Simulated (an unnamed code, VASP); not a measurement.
## AlP: VASP beside the unnamed code

Wanted: the spread between two codes on one cell, functional and k mesh. The cell is taken from a series of runs on this material, whose earlier steps may have relaxed, scaled, displaced or heated it; both programs get it as it stands.

Main program and level: unnamed code; plane waves, with VASP 6.6.1 beside it; PBE.

## 1. Set-up

Symmetry: Imm2, No. 44, orthorhombic system. Conventional cell: a = 3.738 Å, b = 3.899 Å, c = 5.608 Å, α = 90.00°, β = 90.00°, γ = 90.00°. Al has 4 P at 2.36 to 2.38 Å nearest. P has 4 Al at 2.36 to 2.38 Å nearest. Farther neighbours are not listed.

## 2. The unnamed code: zone-centre phonons, PBE, pair 1

The unnamed code runs on its PAW soft_1 files.

Second derivatives magnify differences that forces hide, and they need a tight electronic threshold.

input.yaml

```yaml
crystal:
  lattice:
    - [-0.056815385, 2.7002507808, 2.8038369159]
    - [2.7002507808, -0.056815385, 2.8038369159]
    - [2.6434353958, 2.6434353958, 0.0]
  atoms:
    - { symbol: Al, position: [0.0030367094, 0.0030367094, -0.0030367094] }
    - { symbol: P, position: [0.7469632906, 0.7469632906, 0.7530367094] }
kpoints:
  mp_grid: { grid: [12, 12, 12] }
hamiltonian:
  xc: pbe
  pseudopotentials: { kind: paw, paw: { folder: soft_1 } }
scf:
  occupations: { method: fixed }
output:
  eigenvalues: true
phonons:
  method: dfpt
```

Started as:

```bash
> dft run input.yaml --threads 4 --pin off --max-ram 10240MiB --backend cpu --events-out ev --progress --plain --runs-dir out
```

Numbers of over 12 decimals in the logs are rounded to 6 here.

What it wrote:

```text
zone centre: on kpoints.mp_grid the ground state, and the responses unless they are solved on pairs of k-points, stand on 476 of the mesh's 1728 k-points, reduced under 2 symmetry operations, with k and −k counted as one. Each operation leaves every solved displacement unchanged or reverses it
Engine: dft, aarch64-unknown-linux-gnu
Pseudopotentials: kind: paw
Pseudopotential: Al, paw, valence charge 3, recommended cutoff 420 eV (normal), soft_1/Al.paw
Pseudopotential: P, paw, valence charge 5, recommended cutoff 420 eV (normal), soft_1/P.paw
Functional definition: PBE
  parameter kappa = 0.804
  parameter beta = 0.066725
  exchange = pbe_x(kappa = kappa, mu = beta*pi^2/3)
  correlation = pbe_c(beta = beta)
Crystal: 2 atoms, lattice volume = 40.869 Å³
Basis set: ecut = 420 eV, 809 PW (Γ), exchange–correlation on 54×54×54 points (8 copies of the dense FFT grid, shifted against one another)
Bands: 8, of which v1, the nominal top of the filled ones, is band 4 counted from 1 (3 counted from 0)
Symmetry: 4 space group operations
k-points: 476 of 1728 (irreducible under 2 space group operations, time reversal used)
Non-local potential: Al, projectors of the file, l = 0: 2, l = 1: 2, l = 2: 1
Non-local potential: P, projectors of the file, l = 0: 2, l = 1: 2, l = 2: 1
PAW form: soft (Blöchl's): semilocal exchange-correlation on the pseudo side does not see the compensation charge
PAW one-centre angular grid: Al, 110 points (default); XC on 64 Gauss nodes
PAW one-centre angular grid: P, 110 points (default); XC on 64 Gauss nodes
Initial density: superposition of atomic densities (chi_scale 0.1, normalization cell, long waves kept (reshape's long-wave potential 0.00 eV rms))
Initial wavefunctions: pseudopotential atomic-orbital guess
Functional: x = pbe(κ = 0.804, μ = 0.219515), c = pbe(β = 0.066725)
SCF iter   1: F=—  HF=-1294.696781 eV  |F-HF|=—  |Δ(HF+E_count)|=         —  Δρ=4.46e-2  dr2=1.06e0  ethr=3.10e-3  ⟨swp⟩=5.4  Hψ=28100  notcnv=0  defer=937
preconditioner: auto → none  [insulator: Δε(μ)=1.878 eV  Ē_g=10.189 eV  n_scr=8 (ndim 8)  ℏωp=16.4 eV  f_vac=0.000  ε∞_Penn≈3.6]
SCF iter   2: F=—  HF=-1294.434027 eV  |F-HF|=—  |Δ(HF+E_count)|=   2.63e-1  Δρ=1.88e-2  dr2=1.02e-1  ethr=3.10e-3  ⟨swp⟩=3.3  Hψ=10839  notcnv=0  defer=924
SCF iter   3: F=—  HF=-1294.419439 eV  |F-HF|=—  |Δ(HF+E_count)|=   1.46e-2  Δρ=6.36e-3  dr2=1.32e-2  ethr=1.27e-3  ⟨swp⟩=1.9  Hψ=4415  notcnv=0  defer=941
SCF iter   4: F=—  HF=-1294.418186 eV  |F-HF|=—  |Δ(HF+E_count)|=   1.25e-3  Δρ=4.95e-4  dr2=8.64e-5  ethr=1.65e-4  ⟨swp⟩=3.0  Hψ=5929  notcnv=0  defer=951
SCF iter   5: F=—  HF=-1294.418231 eV  |F-HF|=—  |Δ(HF+E_count)|=   4.41e-5  Δρ=9.09e-5  dr2=2.48e-6  ethr=1.08e-6  ⟨swp⟩=2.1  Hψ=6505  notcnv=0  defer=947
SCF iter   6: F=—  HF=-1294.418232 eV  |F-HF|=—  |Δ(HF+E_count)|=   1.62e-6  Δρ=2.57e-5  dr2=1.67e-7  ethr=3.10e-8  ⟨swp⟩=2.7  Hψ=5839  notcnv=0  defer=619
SCF iter   7: F=—  HF=-1294.418232 eV  |F-HF|=—  |Δ(HF+E_count)|=   1.88e-8  Δρ=3.19e-6  dr2=5.39e-9  ethr=2.09e-9  ⟨swp⟩=2.4  Hψ=5647  notcnv=0  defer=555
SCF iter   8: F=-1294.418232 eV  HF=-1294.418232 eV  |F-HF|=1.39e-11  |Δ(HF+E_count)|=   1.31e-9  Δρ=3.96e-7  dr2=7.44e-11  ethr=1.25e-12  ⟨swp⟩=8.6  Hψ=33951  notcnv=0
SCF 1 converged in 8 iterations: F = -1294.418232 eV  dr2 = 7.44e-11
  greatest PAW one-centre occupation: 0.773 electrons in one spin orbital (limit 2), on the P atom at site 1 (counted from 0), in its partial waves of l = 0
DFPT response loops at Γ: preconditioner auto → none (the input reference at scf.mixing.eps_inf says where Resta's filter doesn't serve); β = 0.50; Broyden in place of MSR1
SCF converged after 8 iterations
Free energy (F): -1294.418232 eV
Harris-Foulkes:  -1294.418232 eV  (|F-HF|=1.39e-11)
Internal energy: -1294.418232 eV  (E = F + TS)
E sigma→0 (E₀):  -1294.418232 eV
Fermi energy:    5.260654 eV
--- Per-component energies (eV) ---
  E_band       = 4.561264
  E_kinetic    = 92.056797
  E_local      = -78.580707  (includes V_loc(G=0)·N_el)
  E_nonlocal   = 42.587644
  E_hartree    = 25.139769
  E_xc         = -110.888152
  E_vxc        = -90.513480  (∫ρ·V_xc dr)
  E_paw        = -1027.734236  (= ΣΔE_a)
  E_vpaw       = -11.268466  (= ΣTr[D̂ρ^β])
  E_aug_tail   = -0.000002  (compensation charges beyond the density's cutoff)
  E_ewald      = -236.999346
  E_smearing   = -0.000000  (= −TS)
  E_closure    = -0.000000  (closes the sum)
  Σ components = -1294.418232   (vs F -1294.418232, Δ=0.00e0)
--- Band table (eV; the first three rows and the last of 476) ---
  k-point 0: bands = ["-6.4781", "4.8592", "4.8769", "5.2607", "8.1463", "9.2814", "9.6965", "9.8232"]
  k-point 1: bands = ["-6.3984", "4.4468", "4.8155", "4.9609", "8.4144", "9.4304", "9.8135", "10.0181"]
  k-point 2: bands = ["-6.1649", "3.2574", "4.6661", "4.7003", "8.4372", "9.7758", "9.9923", "10.8924"]
  k-point 475: bands = ["-4.2493", "-0.4650", "2.8298", "3.3592", "6.6322", "7.7896", "16.0348", "16.1262"]
--- Phonons (Γ-DFPT): 4 representative perturbations + reference, on 476 of 1728 k-points (Σ response iterations 12) ---
  k mesh reduced under 2 symmetry operations, with k and −k counted as one. Each operation leaves every solved displacement unchanged or reverses it
  ASR residual: 1.547e-4 → 0.000e0 eV/Å²; symmetrization residual: 9.583e-7 eV/Å²
  ASR residual per site (eV/Å²): 4.36e-5 1.55e-4
  Γ frequencies (cm⁻¹): 0.00 0.00 0.00 430.04 437.25 440.53
  non-analytic LO–TO correction: not included (Born effective charges unavailable; polar crystals: no LO–TO splitting at Γ)
```

Wall time 13 s (4 threads of Arm Neoverse V2, shared host); peak memory 0.69 GiB.

The column dr2 measures how far the density is from self-consistency, as an energy; F and HF (Harris–Foulkes) agree once it is small.

## 3. VASP: zone-centre phonons, PBE, pair 1

The same cell, functional and mesh now go to VASP, with its own data sets.

Lines of VASP's logs that name or quote its potential files are left out.

INCAR

```
SYSTEM = AlP
PREC = Accurate
ENCUT = 500
EDIFF = 1E-08
NELM = 120
ISMEAR = 0
SIGMA = 0.01
LREAL = .FALSE.
ALGO = Normal
GGA = PE
NBANDS = 10
LORBIT = 11
LWAVE = .FALSE.
LCHARG = .FALSE.
ISIF = 2
IBRION = 8
LASPH = .TRUE.
GGA_COMPAT = .FALSE.
EFERMI = MIDGAP
KPAR = 2
```

POSCAR

```
AlP
1.0
   -0.0568153850      2.7002507808      2.8038369159
    2.7002507808     -0.0568153850      2.8038369159
    2.6434353958      2.6434353958      0.0000000000
Al P
1 1
Direct
    0.0030367094      0.0030367094      0.9969632906
    0.7469632906      0.7469632906      0.7530367094
```

KPOINTS

```
Automatic mesh
0
Gamma
12 12 12
0 0 0
```

Potentials, in the order of the species: Al and P (PBE family, release 64).

Started as:

```bash
> mpirun -np 2 vasp_std
```

What it wrote:

```text
[banner, memory and clock lines left out]
running    2 mpi-ranks, on    1 nodes
 distrk:  each k-point on    1 cores,    2 groups
 distr:  one band on    1 cores,    1 groups

 POSCAR found type information on POSCAR AlP
 POSCAR found :  2 types and       2 ions
 LDA part: xc-table for (Slater+PW92), standard interpolation
 POSCAR, INCAR and KPOINTS ok, starting setup
 FFT: planning ... GRIDC
 FFT: planning ... GRID_SOFT
 FFT: planning ... GRID
 WAVECAR not read
 entering main loop
       N       E                     dE             d eps       ncg     rms          rms(c)
DAV:   1     0.115455791494E+02    0.11546E+02   -0.30765E+03  5640   0.591E+02
DAV:   2    -0.987333408895E+01   -0.21419E+02   -0.20323E+02  7514   0.914E+01
DAV:   3    -0.106963994285E+02   -0.82307E+00   -0.82169E+00  7020   0.179E+01
DAV:   4    -0.107032498210E+02   -0.68504E-02   -0.68498E-02  6946   0.195E+00
DAV:   5    -0.107033554602E+02   -0.10564E-03   -0.10564E-03  6854   0.222E-01    0.450E+00
DAV:   6    -0.103931327447E+02    0.31022E+00   -0.65450E-01  6156   0.322E+00    0.286E+00
DAV:   7    -0.103498838044E+02    0.43249E-01   -0.22661E-01  6798   0.208E+00    0.144E+00
DAV:   8    -0.103502335059E+02   -0.34970E-03   -0.15887E-02  6212   0.663E-01    0.227E-01
DAV:   9    -0.103501606262E+02    0.72880E-04   -0.74894E-04  6234   0.163E-01    0.939E-02
DAV:  10    -0.103503195872E+02   -0.15896E-03   -0.24482E-04  6214   0.902E-02    0.118E-02
DAV:  11    -0.103503234152E+02   -0.38280E-05   -0.25526E-05  7446   0.249E-02    0.110E-02
DAV:  12    -0.103503244055E+02   -0.99036E-06   -0.17963E-06  6274   0.822E-03    0.307E-03
DAV:  13    -0.103503246598E+02   -0.25428E-06   -0.30788E-07  6444   0.332E-03    0.113E-03
DAV:  14    -0.103503246841E+02   -0.24258E-07   -0.38953E-08  6294   0.125E-03    0.491E-04
DAV:  15    -0.103503246921E+02   -0.80711E-08   -0.29515E-09  3594   0.345E-04
   1 F= -.10350325E+02 E0= -.10350325E+02  d E =0.000000E+00
 Linear response reoptimize wavefunctions to high precision
DAV:   1    -0.103503246904E+02    0.17484E-08   -0.29279E-10  4810   0.121E-04
DAV:   2    -0.103503246904E+02   -0.14154E-10   -0.29236E-11  2960   0.385E-05
 Linear response DOF=           4
 Linear response progress:
  Degree of freedom:   1/  4
       N       E                     dE             d eps       ncg     rms          rms(c)
RMM:   1    -0.714276715627E-02   -0.71428E-02   -0.17230E-03 43512   0.572E-01
RMM:   2    -0.587460584565E-02    0.12682E-02   -0.50093E-04 26857   0.142E-01    0.639E-02
RMM:   3    -0.580140480852E-02    0.73201E-04   -0.27825E-05 28500   0.344E-02    0.388E-02
RMM:   4    -0.576945257755E-02    0.31952E-04   -0.26032E-05 26976   0.338E-02    0.561E-03
RMM:   5    -0.575245863925E-02    0.16994E-04   -0.14750E-06 28928   0.819E-03    0.108E-03
RMM:   6    -0.574771827820E-02    0.47404E-05   -0.68363E-08 29425   0.180E-03    0.565E-04
RMM:   7    -0.574558844641E-02    0.21298E-05   -0.16687E-08 29016   0.757E-04    0.131E-04
RMM:   8    -0.574535412759E-02    0.23432E-06   -0.12096E-09 29642   0.222E-04    0.382E-05
RMM:   9    -0.574538964092E-02   -0.35513E-07   -0.20125E-10 30082   0.650E-05    0.992E-06
RMM:  10    -0.574537187641E-02    0.17765E-07    0.81285E-10 30513   0.178E-05    0.410E-06
RMM:  11    -0.574537034471E-02    0.15317E-08   -0.66021E-10 30919   0.531E-06    0.795E-07
 first order change of Fermi-energy   0.33158E-05
 force on displaced ion       1 direction 1 :  -9.950  -0.167  -0.000
 Linear response progress:
  Degree of freedom:   2/  4
       N       E                     dE             d eps       ncg     rms          rms(c)
RMM:   1    -0.720099973461E-02   -0.72010E-02    0.65104E-04 13577   0.586E-01
RMM:   2    -0.607027920325E-02    0.11307E-02   -0.48470E-04  8743   0.139E-01    0.676E-02
RMM:   3    -0.600428162590E-02    0.65998E-04   -0.35173E-05  9197   0.360E-02    0.405E-02
RMM:   4    -0.599027739208E-02    0.14004E-04   -0.28842E-05  8708   0.330E-02    0.766E-03
RMM:   5    -0.597558465950E-02    0.14693E-04   -0.20183E-06  9183   0.945E-03    0.113E-03
RMM:   6    -0.597126612434E-02    0.43185E-05   -0.10983E-07  9447   0.188E-03    0.597E-04
RMM:   7    -0.596891400767E-02    0.23521E-05   -0.40535E-08  9312   0.771E-04    0.141E-04
RMM:   8    -0.596874942916E-02    0.16458E-06   -0.18834E-09  9541   0.191E-04    0.538E-05
RMM:   9    -0.596871753105E-02    0.31898E-07   -0.86601E-10  9397   0.855E-05    0.981E-06
RMM:  10    -0.596870225597E-02    0.15275E-07    0.73525E-10  9951   0.155E-05    0.508E-06
RMM:  11    -0.596869954772E-02    0.27083E-08   -0.22656E-09  9718   0.469E-06    0.231E-06
 first order change of Fermi-energy   0.13537E+01
 force on displaced ion       1 direction 3 :   0.000   0.000 -10.264
 Linear response progress:
  Degree of freedom:   3/  4
       N       E                     dE             d eps       ncg     rms          rms(c)
RMM:   1    -0.497631749198E-01   -0.49763E-01    0.41923E-02 41464   0.146E+00
RMM:   2    -0.486234428752E-01    0.11397E-02   -0.10291E-03 26834   0.214E-01    0.111E-01
RMM:   3    -0.489440876214E-01   -0.32064E-03   -0.12817E-04 28056   0.571E-02    0.600E-02
RMM:   4    -0.494721004302E-01   -0.52801E-03   -0.89803E-05 28068   0.451E-02    0.145E-02
RMM:   5    -0.494905500110E-01   -0.18450E-04   -0.49281E-06 29052   0.141E-02    0.626E-03
RMM:   6    -0.494901212148E-01    0.42880E-06   -0.55334E-08 30059   0.177E-03    0.537E-03
RMM:   7    -0.494909851237E-01   -0.86391E-06   -0.95190E-08 28659   0.156E-03    0.334E-04
RMM:   8    -0.494902609462E-01    0.72418E-06   -0.29286E-09 30365   0.197E-04    0.179E-04
RMM:   9    -0.494900111983E-01    0.24975E-06    0.69467E-11 29198   0.115E-04    0.610E-05
RMM:  10    -0.494901246303E-01   -0.11343E-06   -0.20631E-09 31513   0.176E-05    0.997E-06
RMM:  11    -0.494901428357E-01   -0.18205E-07   -0.23583E-09 29805   0.968E-06    0.274E-06
RMM:  12    -0.494901445959E-01   -0.17602E-08    0.11731E-09 29762   0.400E-06    0.222E-06
 first order change of Fermi-energy   0.86245E-04
 force on displaced ion       2 direction 1 :  -9.950  -0.165   0.000
 Linear response progress:
  Degree of freedom:   4/  4
       N       E                     dE             d eps       ncg     rms          rms(c)
RMM:   1    -0.500348860028E-01   -0.50035E-01    0.46332E-02 12994   0.147E+00
RMM:   2    -0.490337349432E-01    0.10012E-02   -0.10956E-03  8706   0.219E-01    0.117E-01
RMM:   3    -0.493663001924E-01   -0.33257E-03   -0.15696E-04  8956   0.618E-02    0.624E-02
RMM:   4    -0.499153304518E-01   -0.54903E-03   -0.10652E-04  8964   0.480E-02    0.153E-02
RMM:   5    -0.499384451582E-01   -0.23115E-04   -0.57656E-06  9276   0.151E-02    0.659E-03
RMM:   6    -0.499383126080E-01    0.13255E-06   -0.73579E-08  9598   0.190E-03    0.553E-03
RMM:   7    -0.499391385031E-01   -0.82590E-06   -0.77878E-08  9253   0.139E-03    0.377E-04
RMM:   8    -0.499390471609E-01    0.91342E-07   -0.47686E-09  9686   0.245E-04    0.908E-05
RMM:   9    -0.499388908148E-01    0.15635E-06   -0.37861E-10  9298   0.121E-04    0.631E-05
RMM:  10    -0.499390089348E-01   -0.11812E-06   -0.28131E-10  9968   0.209E-05    0.284E-05
RMM:  11    -0.499389804916E-01    0.28443E-07    0.16805E-08  9477   0.150E-05    0.273E-06
RMM:  12    -0.499389938909E-01   -0.13399E-07   -0.17196E-08  9932   0.476E-06    0.218E-06
RMM:  13    -0.499389939212E-01   -0.30298E-10    0.47170E-10  6415   0.288E-06    0.516E-07
 first order change of Fermi-energy  -0.13530E+01
 force on displaced ion       2 direction 3 :   0.000   0.000 -10.263
 Linear response finished
```

OUTCAR, selected parts (step 3):

```text
ion  position               nearest neighbor table
   1  0.003  0.003  0.997-   2 2.36   2 2.36   2 2.38   2 2.38
   2  0.747  0.747  0.753-   1 2.36   1 2.36   1 2.38   1 2.38

  LATTYP: Found a body centered orthorhombic cell.
 ALAT       =     3.7383821880
 B/A-ratio  =     1.0429860212
 C/A-ratio  =     1.5000268966

 Subroutine GETGRP returns: Found  4 space group operations
 (whereof  4 operations were pure point group operations)

The static configuration has the point symmetry C_2v.

 Found    280 irreducible k-points:

   k-points           NKPTS =    280   k-points in BZ     NKDIM =    280   number of bands    NBANDS=     10

   dimension x,y,z NGX =    28 NGY =   28 NGZ =   28
   dimension x,y,z NGXF=    56 NGYF=   56 NGZF=   56

   ENCUT  =  500.0 eV  36.75 Ry    6.06 a.u.   7.10  7.10  6.82*2*pi/ulx,y,z

   NELECT =       8.0000    total number of electrons

 k-points in reciprocal lattice and weights: Automatic mesh
   0.00000000  0.00000000  0.00000000       0.001
   0.08333333 -0.00000000  0.00000000       0.002
   0.16666667  0.00000000  0.00000000       0.002
   0.25000000  0.00000000  0.00000000       0.002
   0.33333333  0.00000000  0.00000000       0.002
   0.41666667  0.00000000  0.00000000       0.002
   0.50000000  0.00000000  0.00000000       0.001
   0.08333333  0.08333333  0.00000000       0.001
   0.16666667  0.08333333  0.00000000       0.002
[...]
0.25000000  0.25000000  0.50000000       0.001
  -0.25000000  0.25000000  0.50000000       0.001

 average (electrostatic) potential at core
       1 -75.1007       2 -82.6066

  Total        0.6640411      0.6640411     -0.0223264      0.6876544      0.0000000      0.0000000
  in kB       26.0319606     26.0319606     -0.8752462     26.9576592      0.0000000      0.0000000
  external PRESSURE =      17.0628917 kB  Pullay stress =       0.0000000 kB

  energy-cutoff  :      500.00
  volume of cell :       40.87
      direct lattice vectors                 reciprocal lattice vectors
    -0.056815385  2.700250781  2.803836916    -0.181352195  0.181352195  0.178327062
     2.700250781 -0.056815385  2.803836916     0.181352195 -0.181352195  0.178327062
     2.643435396  2.643435396  0.000000000     0.189147804  0.189147804 -0.178327062

 POSITION                                       TOTAL-FORCE (eV/Angst)
 -----------------------------------------------------------------------------------
      2.64344      2.64344      0.01703        -0.000000     -0.000000      0.000182
      3.96515      3.96515      4.18873         0.000000      0.000000     -0.000182
 -----------------------------------------------------------------------------------
    total drift:                                0.000000      0.000000     -0.000288

 Eigenvectors and eigenvalues of the dynamical matrix
 ----------------------------------------------------

   1 f  =   13.189235 THz    82.870408 2PiTHz  439.945527 cm-1    54.546269 meV
             X         Y         Z           dx          dy          dz
      2.643435  2.643435  0.017029    -0.000000   -0.000000    0.731066
      3.965153  3.965153  4.188726     0.000000    0.000000   -0.682306

   2 f  =   13.094020 THz    82.272152 2PiTHz  436.769483 cm-1    54.152490 meV
             X         Y         Z           dx          dy          dz
      2.643435  2.643435  0.017029     0.516953    0.516953   -0.000000
      3.965153  3.965153  4.188726    -0.482451   -0.482451   -0.000000

   3 f  =   12.877218 THz    80.909946 2PiTHz  429.537750 cm-1    53.255870 meV
             X         Y         Z           dx          dy          dz
      2.643435  2.643435  0.017029     0.516908   -0.516908   -0.000000
      3.965153  3.965153  4.188726    -0.482500    0.482500    0.000000

   4 f/i=    0.000116 THz     0.000729 2PiTHz    0.003873 cm-1     0.000480 meV
             X         Y         Z           dx          dy          dz
      2.643435  2.643435  0.017029    -0.000000   -0.000000   -0.682306
      3.965153  3.965153  4.188726    -0.000000   -0.000000   -0.731066

   5 f/i=    0.000426 THz     0.002674 2PiTHz    0.014196 cm-1     0.001760 meV
             X         Y         Z           dx          dy          dz
      2.643435  2.643435  0.017029     0.482451    0.482451   -0.000000
      3.965153  3.965153  4.188726     0.516953    0.516953   -0.000000

   6 f/i=    0.000792 THz     0.004978 2PiTHz    0.026428 cm-1     0.003277 meV
             X         Y         Z           dx          dy          dz
      2.643435  2.643435  0.017029    -0.482500    0.482500   -0.000000
      3.965153  3.965153  4.188726    -0.516908    0.516908   -0.000000

 ELASTIC MODULI CONTR FROM IONIC RELAXATION (kBar)
 Direction    XX          YY          ZZ          XY          YZ          ZX
 --------------------------------------------------------------------------------
 XX          -1.9651     -1.9651     -4.0807    -22.2550      0.0000      0.0000
 YY          -1.9651     -1.9651     -4.0807    -22.2550      0.0000      0.0000
 ZZ          -4.0807     -4.0807     -8.4739    -46.2143      0.0000      0.0000
 XY         -22.2550    -22.2550    -46.2143   -252.0399      0.0000      0.0000
 YZ           0.0000      0.0000      0.0000      0.0000   -271.3426    -48.7138
 ZX           0.0000      0.0000      0.0000      0.0000    -48.7138   -265.1752
 --------------------------------------------------------------------------------
```

## 4. Side by side

Known differences besides the potentials themselves: fixed occupations in the unnamed code, narrow Gaussian smearing in VASP; the cutoff is 420 eV in the unnamed code and 500 eV in VASP. Total energies have different zeros and are not compared.

Compared:

```csv
quantity,unnamed code,VASP,difference
optical mode 1 (cm⁻¹),430.0,429.5,+0.12 %
optical mode 2 (cm⁻¹),437.2,436.8,+0.11 %
optical mode 3 (cm⁻¹),440.5,439.9,+0.13 %
```

Modes are paired by rising frequency, not by their patterns, so a pair may set unlike modes beside each other; they are those without the splitting of longitudinal modes.

(Part 1 of 2 ends here.)

[Lines on the potential files, build, host, timing and source positions are cut from VASP's logs without a mark.]

[Logs are printed without paths, hosts, clocks, repeated set-up lines and the standing remarks that a program may print on its own settings, such as how far it seeks lower states.]

[Hosts, paths, dates, database ids (printed as entryN), source tags and the programs' standing remarks are cut or masked in the printed files.]

[VASP runs that did not converge can be left out without a line of their own.]
